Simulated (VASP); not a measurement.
# MnSeS in VASP: a series of runs

The runs below take MnSeS through single point, relaxation of cell and atoms, with RPBE.

Program: VASP 6.6.1. These are calculated values, not measurements. Logs are shortened: lines on timing, memory, paths and dates and some standing lists are left out, and cuts for length are marked.

### Step 1. The cell of the first run

The cell holds a slab with vacuum, 3 atoms: a = 3.491 Å, b = 3.491 Å, c = 29.230 Å, α = 90.00°, β = 90.00°, γ = 60.00°.

### Step 2. Single point, RPBE, collinear spin, ferromagnetic start

INCAR reads:

```
SYSTEM = MnSeS
PREC     = Accurate       ! precision mode
ENCUT    = 520            ! plane-wave cutoff, eV
EDIFF    = 1E-6           ! SCF threshold, eV
ISMEAR   = -1             ! smearing method
SIGMA    = 0.05           ! smearing width, eV
LREAL    = .FALSE.        ! projectors in reciprocal space
LASPH    = .TRUE.         ! aspherical terms in the spheres
NELM     = 150            ! most SCF steps
ALGO     = Normal         ! electronic algorithm
ISIF     = 2              ! what is computed and relaxed
LWAVE    = .FALSE.        ! write WAVECAR
LCHARG   = .FALSE.        ! write CHGCAR
ISPIN    = 2              ! spin polarisation
MAGMOM   = 0 4 0          ! initial moments
LORBIT   = 11             ! projections on sites
LMAXMIX  = 4              ! l up to which the mixer works
LDIPOL   = .TRUE.       
IDIPOL   = 3            
DIPOL    = 0.5 0.5 0.318
GGA      = RP             ! functional
NBANDS   = 24             ! bands
```

KPOINTS reads:

```
Automatic mesh
0
G
  7 7 1
  0 0 0
```

POSCAR reads:

```
MnSeS
1.0
    3.4912617024     -0.0000000058      0.0000000000
    1.7456308562      3.0235213226      0.0000000000
    0.0000000000      0.0000000000     29.2304946112
Se Mn S
1 1 1
Direct
    0.0000000000      0.0000000000      0.3663040328
    0.3333333333      0.3333333333      0.3157049978
    0.6666666667      0.6666666667      0.2731986125
```

Potentials or basis: VASP PAW PBE potentials, release 64 (Se, Mn_pv, S).

On the command line:

```bash
$ cat potpaw_PBE.64/Se/POTCAR potpaw_PBE.64/Mn_pv/POTCAR potpaw_PBE.64/S/POTCAR > POTCAR
$ mpirun -np 1 vasp_std > vasp.out
```

OUTCAR:

```text
SYSTEM = MnSeS
   PREC = Accurate
   ENCUT = 520
   EDIFF = 1E-6
   ISMEAR = -1
   LREAL = .FALSE.
   LASPH = .TRUE.
   NELM = 150
   ISIF = 2
   ISPIN = 2
   LORBIT = 11
   GGA = RP

 ion  position               nearest neighbor table
   1  0.000  0.000  0.366-   2 2.50   2 2.50   2 2.50
   2  0.333  0.333  0.316-   3 2.37   3 2.37   3 2.37   1 2.50   1 2.50   1 2.50
   3  0.667  0.667  0.273-   2 2.37   2 2.37   2 2.37

  LATTYP: Found a hexagonal cell.
 ALAT       =     3.4912617024
 C/A-ratio  =     8.3724730780

  Lattice vectors:

 A1 = (  -1.7456308562,  -3.0235213226,   0.0000000000)
 A2 = (   3.4912617024,  -0.0000000058,   0.0000000000)
 A3 = (   0.0000000000,   0.0000000000,  29.2304946112)

Analysis of symmetry for initial positions (statically):
=====================================================================
 Subroutine PRICEL returns:
 Original cell was already a primitive cell.

 Routine SETGRP: Setting up the symmetry group for a
 hexagonal supercell.

 Subroutine GETGRP returns: Found  6 space group operations
 (whereof  6 operations were pure point group operations)
 out of a pool of 24 trial point group operations.

The static configuration has the point symmetry C_3v.

Analysis of symmetry for dynamics (positions and initial velocities):
=====================================================================
 Subroutine PRICEL returns:
 Original cell was already a primitive cell.

 Routine SETGRP: Setting up the symmetry group for a
 hexagonal supercell.

 Subroutine GETGRP returns: Found  6 space group operations
 (whereof  6 operations were pure point group operations)
 out of a pool of 24 trial point group operations.

The dynamic configuration has the point symmetry C_3v.

Analysis of structural, dynamic, and magnetic symmetry:
=====================================================================
 Subroutine PRICEL returns:
 Original cell was already a primitive cell.

 Routine SETGRP: Setting up the symmetry group for a
 hexagonal supercell.

 Subroutine GETGRP returns: Found  6 space group operations
 (whereof  6 operations were pure point group operations)
 out of a pool of 24 trial point group operations.

The overall configuration has the point symmetry C_3v.

 Subroutine INISYM returns: Found  6 space group operations
 (whereof  6 operations are pure point group operations),
 and found     1 'primitive' translations

----------------------------------------------------------------------------------------

                                     Primitive cell

  volume of cell :     308.5543

  direct lattice vectors                    reciprocal lattice vectors
     3.491261702 -0.000000006  0.000000000     0.286429401 -0.165370093  0.000000000
     1.745630856  3.023521323  0.000000000     0.000000001  0.330740184  0.000000000
     0.000000000  0.000000000 29.230494611     0.000000000  0.000000000  0.034210848

  length of vectors
     3.491261702  3.491261702 29.230494611     0.330740184  0.330740184  0.034210848

  position of ions in fractional coordinates (direct lattice)
     0.000000000  0.000000000  0.366304033
     0.333333333  0.333333333  0.315704998
     0.666666667  0.666666667  0.273198613

  ion indices of the primitive-cell ions
   primitive index   ion index
                 1           1
                 2           2
                 3           3

----------------------------------------------------------------------------------------

 KPOINTS: Automatic mesh

Automatic generation of k-mesh.
 Grid dimensions read from file:
 generate k-points for:    7    7    1

 Generating k-lattice:

  Cartesian coordinates                     Fractional coordinates (reciprocal lattice)
     0.040918486 -0.023624299  0.000000000     0.142857143 -0.000000000  0.000000000
     0.000000000  0.047248598  0.000000000     0.000000000  0.142857143  0.000000000
     0.000000000  0.000000000  0.034210848     0.000000000  0.000000000  1.000000000

  Length of vectors
     0.047248598  0.047248598  0.034210848

  Shift w.r.t. Gamma in fractional coordinates (k-lattice)
     0.000000000  0.000000000  0.000000000

 Subroutine IBZKPT returns following result:
 ===========================================

 Found      8 irreducible k-points:

 Following reciprocal coordinates:
            Coordinates               Weight
  0.000000  0.000000  0.000000      1.000000
  0.142857 -0.000000  0.000000      6.000000
  0.285714  0.000000  0.000000      6.000000
  0.428571  0.000000  0.000000      6.000000
  0.285714  0.142857  0.000000      6.000000
  0.428571  0.142857  0.000000     12.000000
 -0.428571  0.142857  0.000000      6.000000
 -0.428571  0.285714  0.000000      6.000000
   k-points           NKPTS =      8   k-points in BZ     NKDIM =      8   number of bands    NBANDS=     24
   number of dos      NEDOS =    301   number of ions     NIONS =      3
   total plane-waves  NPLWV = 175616
   dimension x,y,z NGX =    28 NGY =   28 NGZ =  224
   dimension x,y,z NGXF=    56 NGYF=   56 NGZF=  448
   ions per type =               1   1   1
   NGX,Y,Z   is equivalent  to a cutoff of  13.33, 13.33, 12.74 a.u.
   NGXF,Y,Z  is equivalent  to a cutoff of  26.67, 26.67, 25.48 a.u.
 SYSTEM =  MnSeS
   PREC   = accura    normal or accurate (medium, high low for compatibility)
   ISTART =      0    job   : 0-new  1-cont  2-samecut
   ICHARG =      2    charge: 1-file 2-atom 10-const
   ISPIN  =      2    spin polarized calculation?
   LNONCOLLINEAR =      F non collinear calculations
   LSORBIT =      F    spin-orbit coupling
   LASPH  =      T    aspherical Exc in radial PAW
   ENCUT  =  520.0 eV  38.22 Ry    6.18 a.u.   6.49  6.49 54.35*2*pi/ulx,y,z
   NELM   =    150;   NELMIN=  2; NELMDL= -5     # of ELM steps
   EDIFF  = 0.1E-05   stopping-criterion for ELM
   LREAL  =      F    real-space projection
   EDIFFG = 0.1E-04   stopping-criterion for IOM
   NSW    =      0    number of steps for IOM
   IBRION =     -1    ionic relax: 0-MD 1-quasi-New 2-CG
   NFREE  =      0    steps in history (QN), initial steepest desc. (CG)
   ISIF   =      2    stress and relaxation
   ISYM   =      2    0-nonsym 1-usesym 2-fastsym
   POTIM  = 0.5000    time-step for ionic-motion
   TEBEG  =    0.0;   TEEND  =   0.0 temperature during run
   PSTRESS=    0.0 pullay stress
   NELECT =      25.0000    total number of electrons
   NUPDOWN=      -1.0000    fix difference up-down
   EMIN   =  10.00;   EMAX   =-10.00  energy-range for DOS
   EFERMI =   0.00;   METHOD = LEGACY
   ISMEAR =    -1;   SIGMA  =   0.05  broadening in eV -4-tet -1-fermi 0-gaus
   EFERMI_NEDOS =   21; number of points for ismear=-14 and -15
   IALGO  =     38    algorithm
   IMIX   =      4    mixing-type and parameters
     AMIX     =   0.40;   BMIX     =  1.00
     AMIX_MAG =   1.60;   BMIX_MAG =  1.00
  volume/ion in A,a.u.               =     102.85       694.08
  Fermi-wavevector in a.u.,A,eV,Ry     =   0.708398  1.338679  6.827790  0.501828
  Thomas-Fermi vector in A             =   1.794704
   LORBIT       =     11    0 simple, 1 ext, 2 COOP (PROOUT), +10 PAW based schemes
   GGA     = RP    functional components
   LHFCALC =     F    Hartree Fock is set to
   AEXX    =    0.0000 exact exchange contribution
   IVDW    =     0    specifies the selected vdW correction
   LEPSILON=     F    determine dielectric tensor
   LRPA    =     F    only Hartree local field effects (RPA)
 spin polarized calculation
  energy-cutoff  :      520.00
  volume of cell :      308.55
 maximum number of plane-waves:      8377
 NGX is ok and might be reduce to    28
   NGX = 13   NGY = 13   NGZ =109

 dipolmoment           0.000000      0.000000      0.003272 electrons x Angstroem

 number of electron      25.0000012 magnetization       2.9760388

 dipolmoment           0.000000      0.000000     -0.029476 electrons x Angstroem

 Free energy of the ion-electron system (eV)
  ---------------------------------------------------
  ext. energy  EPLUGINS =         0.00000000
  ---------------------------------------------------
  free energy    TOTEN  =       -17.19943956 eV

  energy without entropy =      -17.19421952  energy(sigma->0) =      -17.19682954

 E-fermi :  -3.3016     XC(G=0):  -2.3145

 val. band max:       -3.3477670395   @ k =   0.0000   0.0000   0.0000
 cond. band min:      -3.2003734121   @ k =   0.4286   0.0000   0.0000
 fundamental gap:      0.1473936273
 Fermi energy:        -3.3015841227

 spin component 1

 k-point     1 :       0.0000    0.0000    0.0000
  band No.  band energies     occupation
      1     -53.8499      1.00000
      2     -53.8499      1.00000
      3     -53.8323      1.00000
      4     -17.4618      1.00000
      5     -15.9896      1.00000
      6      -8.5257      1.00000
[... 16 lines left out ...]
     23       3.5247      0.00000
     24       3.5837      0.00000

 k-point     2 :       0.1429   -0.0000    0.0000
  band No.  band energies     occupation
      1     -53.8525      1.00000
      2     -53.8506      1.00000
      3     -53.8320      1.00000
      4     -17.2403      1.00000
      5     -15.8988      1.00000
      6      -8.3132      1.00000
[... 16 lines left out ...]
     23       3.8002      0.00000
     24       4.1346      0.00000
[... 133 lines left out ...]
     23       5.8456      0.00000
     24       6.1961      0.00000

 k-point     8 :      -0.4286    0.2857    0.0000
  band No.  band energies     occupation
      1     -53.8610      1.00000
      2     -53.8575      1.00000
      3     -53.8302      1.00000
      4     -15.7437      1.00000
      5     -15.5349      1.00000
      6      -8.4891      1.00000
[... 16 lines left out ...]
     23       5.9757      0.00000
     24       6.2110      0.00000
 Fermi energy:        -3.3015841227

 spin component 2

 k-point     1 :       0.0000    0.0000    0.0000
  band No.  band energies     occupation
      1     -50.5803      1.00000
      2     -50.5503      1.00000
      3     -50.5503      1.00000
      4     -17.4803      1.00000
      5     -16.0625      1.00000
      6      -7.9529      1.00000
[... 16 lines left out ...]
     23       3.5461      0.00000
     24       3.7438      0.00000

 k-point     2 :       0.1429   -0.0000    0.0000
  band No.  band energies     occupation
      1     -50.5798      1.00000
      2     -50.5535      1.00000
      3     -50.5511      1.00000
      4     -17.2661      1.00000
      5     -15.9680      1.00000
      6      -7.7420      1.00000
[... 16 lines left out ...]
     23       3.8482      0.00000
     24       4.2650      0.00000
[... 133 lines left out ...]
     23       5.9358      0.00000
     24       6.2173      0.00000

 k-point     8 :      -0.4286    0.2857    0.0000
  band No.  band energies     occupation
      1     -50.5774      1.00000
      2     -50.5640      1.00000
      3     -50.5597      1.00000
      4     -15.8389      1.00000
      5     -15.5756      1.00000
      6      -8.0920      1.00000
[... 16 lines left out ...]
     23       6.0778      0.00000
     24       6.2683      0.00000

------------------------ aborting loop because EDIFF is reached ----------------------------------------

 vacuum level on the upper side and lower side of the slab       (xc-potential included)        -0.243         0.257

  FORCE on cell =-STRESS in cart. coord.  units (eV):
  Direction    XX          YY          ZZ          XY          YZ          ZX
  --------------------------------------------------------------------------------------
  -------------------------------------------------------------------------------------
  Total       -0.0588685     -0.0588685     -0.0311251      0.0000000      0.0000000      0.0000000
  in kB       -0.3056767     -0.3056767     -0.1616183      0.0000000      0.0000000      0.0000000
  external PRESSURE =      -0.2576572 kB  Pullay stress =       0.0000000 kB

 VOLUME and BASIS-vectors are now :
 -----------------------------------------------------------------------------
  energy-cutoff  :      520.00
  volume of cell :      308.55
      direct lattice vectors                 reciprocal lattice vectors
     3.491261702 -0.000000006  0.000000000     0.286429401 -0.165370093  0.000000000
     1.745630856  3.023521323  0.000000000     0.000000001  0.330740184  0.000000000
     0.000000000  0.000000000 29.230494611     0.000000000  0.000000000  0.034210848

 POSITION                                       TOTAL-FORCE (eV/Angst)
 -----------------------------------------------------------------------------------
      0.00000      0.00000     10.70725         0.000000      0.000000     -0.000282
      1.74563      1.00784      9.22821        -0.000000      0.000000     -0.010861
      3.49126      2.01568      7.98573         0.000000     -0.000000      0.011143
 -----------------------------------------------------------------------------------
    total drift:                                0.000001      0.000001      0.001228

  FREE ENERGIE OF THE ION-ELECTRON SYSTEM (eV)
  ---------------------------------------------------
  free  energy   TOTEN  =       -17.1994395591 eV

  energy  without entropy=      -17.1942195189  energy(sigma->0) =      -17.19682954

 vacuum level on the upper side and lower side of the slab         1.702         2.208

 total charge

# of ion       s       p       d       tot
------------------------------------------
    1        1.478   2.300   0.035   3.813
    2        0.297   6.311   4.915  11.523
    3        1.359   2.337   0.000   3.696
--------------------------------------------------
tot          3.135  10.947   4.950  19.032

 magnetization (x)

# of ion       s       p       d       tot
------------------------------------------
    1        0.000  -0.116   0.003  -0.112
    2        0.035   0.047   2.973   3.056
    3        0.001  -0.055   0.000  -0.053
--------------------------------------------------
tot          0.037  -0.123   2.976   2.890
```

It took 6.2 min on 1 thread of Intel Xeon Platinum 8488C (Sapphire Rapids), shared host; peak memory 0.59 GiB.

What came out:

- Free energy: -17.1994 eV
- Largest force: 0.011 eV/Å
- Band gap on the k mesh: 0.15 eV (least direct gap 0.22 eV)
- Net moment: 2.98 μB per cell
- Site moments: Se -0.11; Mn +3.06; S -0.05 μB
- Valence electrons inside the program's atomic spheres: Se 3.81; Mn 11.52; S 3.70

Forces in eV/Å, atoms in the order of the input:
```
Se   0.000  0.000  0.000
Mn   0.000  0.000 -0.011
S    0.000  0.000  0.011
```

Levels at points of the mesh, in eV from the valence-band top:
Spin up:
```
           k point  band 11  band 12  band 13  band 14  band 15  band 16  band 17  band 18
(0.00, 0.00, 0.00)    -2.11    -1.10     0.00     0.00     1.76     1.76     4.39     4.99
```
Spin down:
```tsv
k point	band 7	band 8	band 9	band 10	band 11	band 12	band 13	band 14	band 15	band 16
(0.00, 0.00, 0.00)	-2.97	-2.97	-1.36	-0.05	-0.05	0.22	0.22	0.95	2.75	2.75
```

Caveat: the PAW data sets were made with another functional, which shifts forces and pressure a little.

### Step 3. Relaxation of cell and atoms, RPBE, collinear spin, ferromagnetic start

This run uses another cell than the first one.

INCAR reads:

```
SYSTEM = MnSeS
  PREC = Accurate
  ENCUT = 600
  EDIFF = 1E-6
  ISMEAR = -1
  SIGMA = 0.05
  LREAL = .FALSE.
  LASPH = .TRUE.
  NELM = 150
  ALGO = Normal
  ISIF = 3
  LWAVE = .FALSE.
  LCHARG = .FALSE.
  ISPIN = 2
  MAGMOM = 0 4 0
  LORBIT = 11
  LMAXMIX = 4
  LDIPOL = .TRUE.
  IDIPOL = 3
  DIPOL = 0.5 0.5 0.500
  GGA = RP
  IBRION = 2
  NSW = 70
  EDIFFG = -0.02
```

KPOINTS is that of step 2.

POSCAR reads:

```
MnSeS
1.0
    3.4922130196     -0.0000000058      0.0000000000
    1.7461065148      3.0243451875      0.0000000000
    0.0000000000      0.0000000000     18.6141279100
Se Mn S
1 1 1
Direct
    0.0000000000      0.0000000000      0.5729351200
    0.3333333333      0.3333333333      0.5000000000
    0.6666666667      0.6666666667      0.4270648800
```

Potentials or basis: VASP PAW PBE potentials, release 64 (Se, Mn_pv, S).

On the command line:

```bash
$ cat potpaw_PBE.64/Se/POTCAR potpaw_PBE.64/Mn_pv/POTCAR potpaw_PBE.64/S/POTCAR > POTCAR
$ mpirun -np 1 vasp_std > vasp.out
```

It took 11 min on 1 thread of Intel Xeon Platinum 8488C (Sapphire Rapids), shared host; peak memory 0.45 GiB.

It converged, with:

| Quantity | Value |
| --- | --- |
| Free energy | -17.1991 eV |
| Relaxed cell | a = 3.493 Å, b = 3.493 Å, c = 18.617 Å, α = 90.00°, β = 90.00°, γ = 60.00° |
| Space group after relaxing (to 0.1 Å) | P3m1 (No. 156) |
| Energy gained by relaxing | 30.4 meV/atom |
| Ionic steps | 6 |
| Largest force after relaxing | 0.017 eV/Å |
| Band gap on the k mesh | 0.15 eV (least direct gap 0.23 eV) |
| Net moment | 2.98 μB per cell |
| Site moments | Se -0.11; Mn +3.06; S -0.05 μB |
| Valence electrons inside the program's atomic spheres | Se 3.81; Mn 11.52; S 3.70 |

Forces in eV/Å, atoms in the order of the input:
```
Se   0.000  0.000  0.006
Mn   0.000  0.000  0.011
S    0.000  0.000 -0.017
```

The path:
```csv
step,energy change (eV),largest force (eV/Å),pressure (GPa),volume (Å³)
1,0.0000,1.5230,0.19,196.60
2,-0.0884,0.1639,-0.28,198.78
3,-0.0886,0.1421,-0.29,198.87
4,-0.0905,0.1057,0.14,195.48
5,-0.0912,0.0204,-0.01,196.62
6,-0.0912,0.0171,-0.01,196.66
```

Final structure:
```yaml
crystal:
  lattice:
    - [3.49254, 0.00000, 0.00000]
    - [1.74627, 3.02463, 0.00000]
    - [0.00000, 0.00000, 18.61688]
  atoms:
    - { symbol: Se, position: [0.00000, 0.00000, 0.57511] }
    - { symbol: Mn, position: [0.33333, 0.33333, 0.49570] }
    - { symbol: S, position: [0.66667, 0.66667, 0.42919] }
```

Levels at points of the mesh, in eV from the valence-band top:
Spin up:
```tsv
k point	band 10	band 11	band 12	band 13	band 14	band 15	band 16	band 17	band 18
(0.00, 0.00, 0.00)	-2.91	-2.10	-1.09	0.00	0.00	1.76	1.76	4.38	5.03
```
Spin down:
```tsv
k point	band 9	band 10	band 11	band 12	band 13	band 14
(0.00, 0.00, 0.00)	-1.35	-0.05	-0.05	0.23	0.23	0.96
```

Caveat: the relaxation moved the vacuum too, so the length across it says nothing of the material; the PAW data sets were made with another functional, which shifts forces and pressure a little.
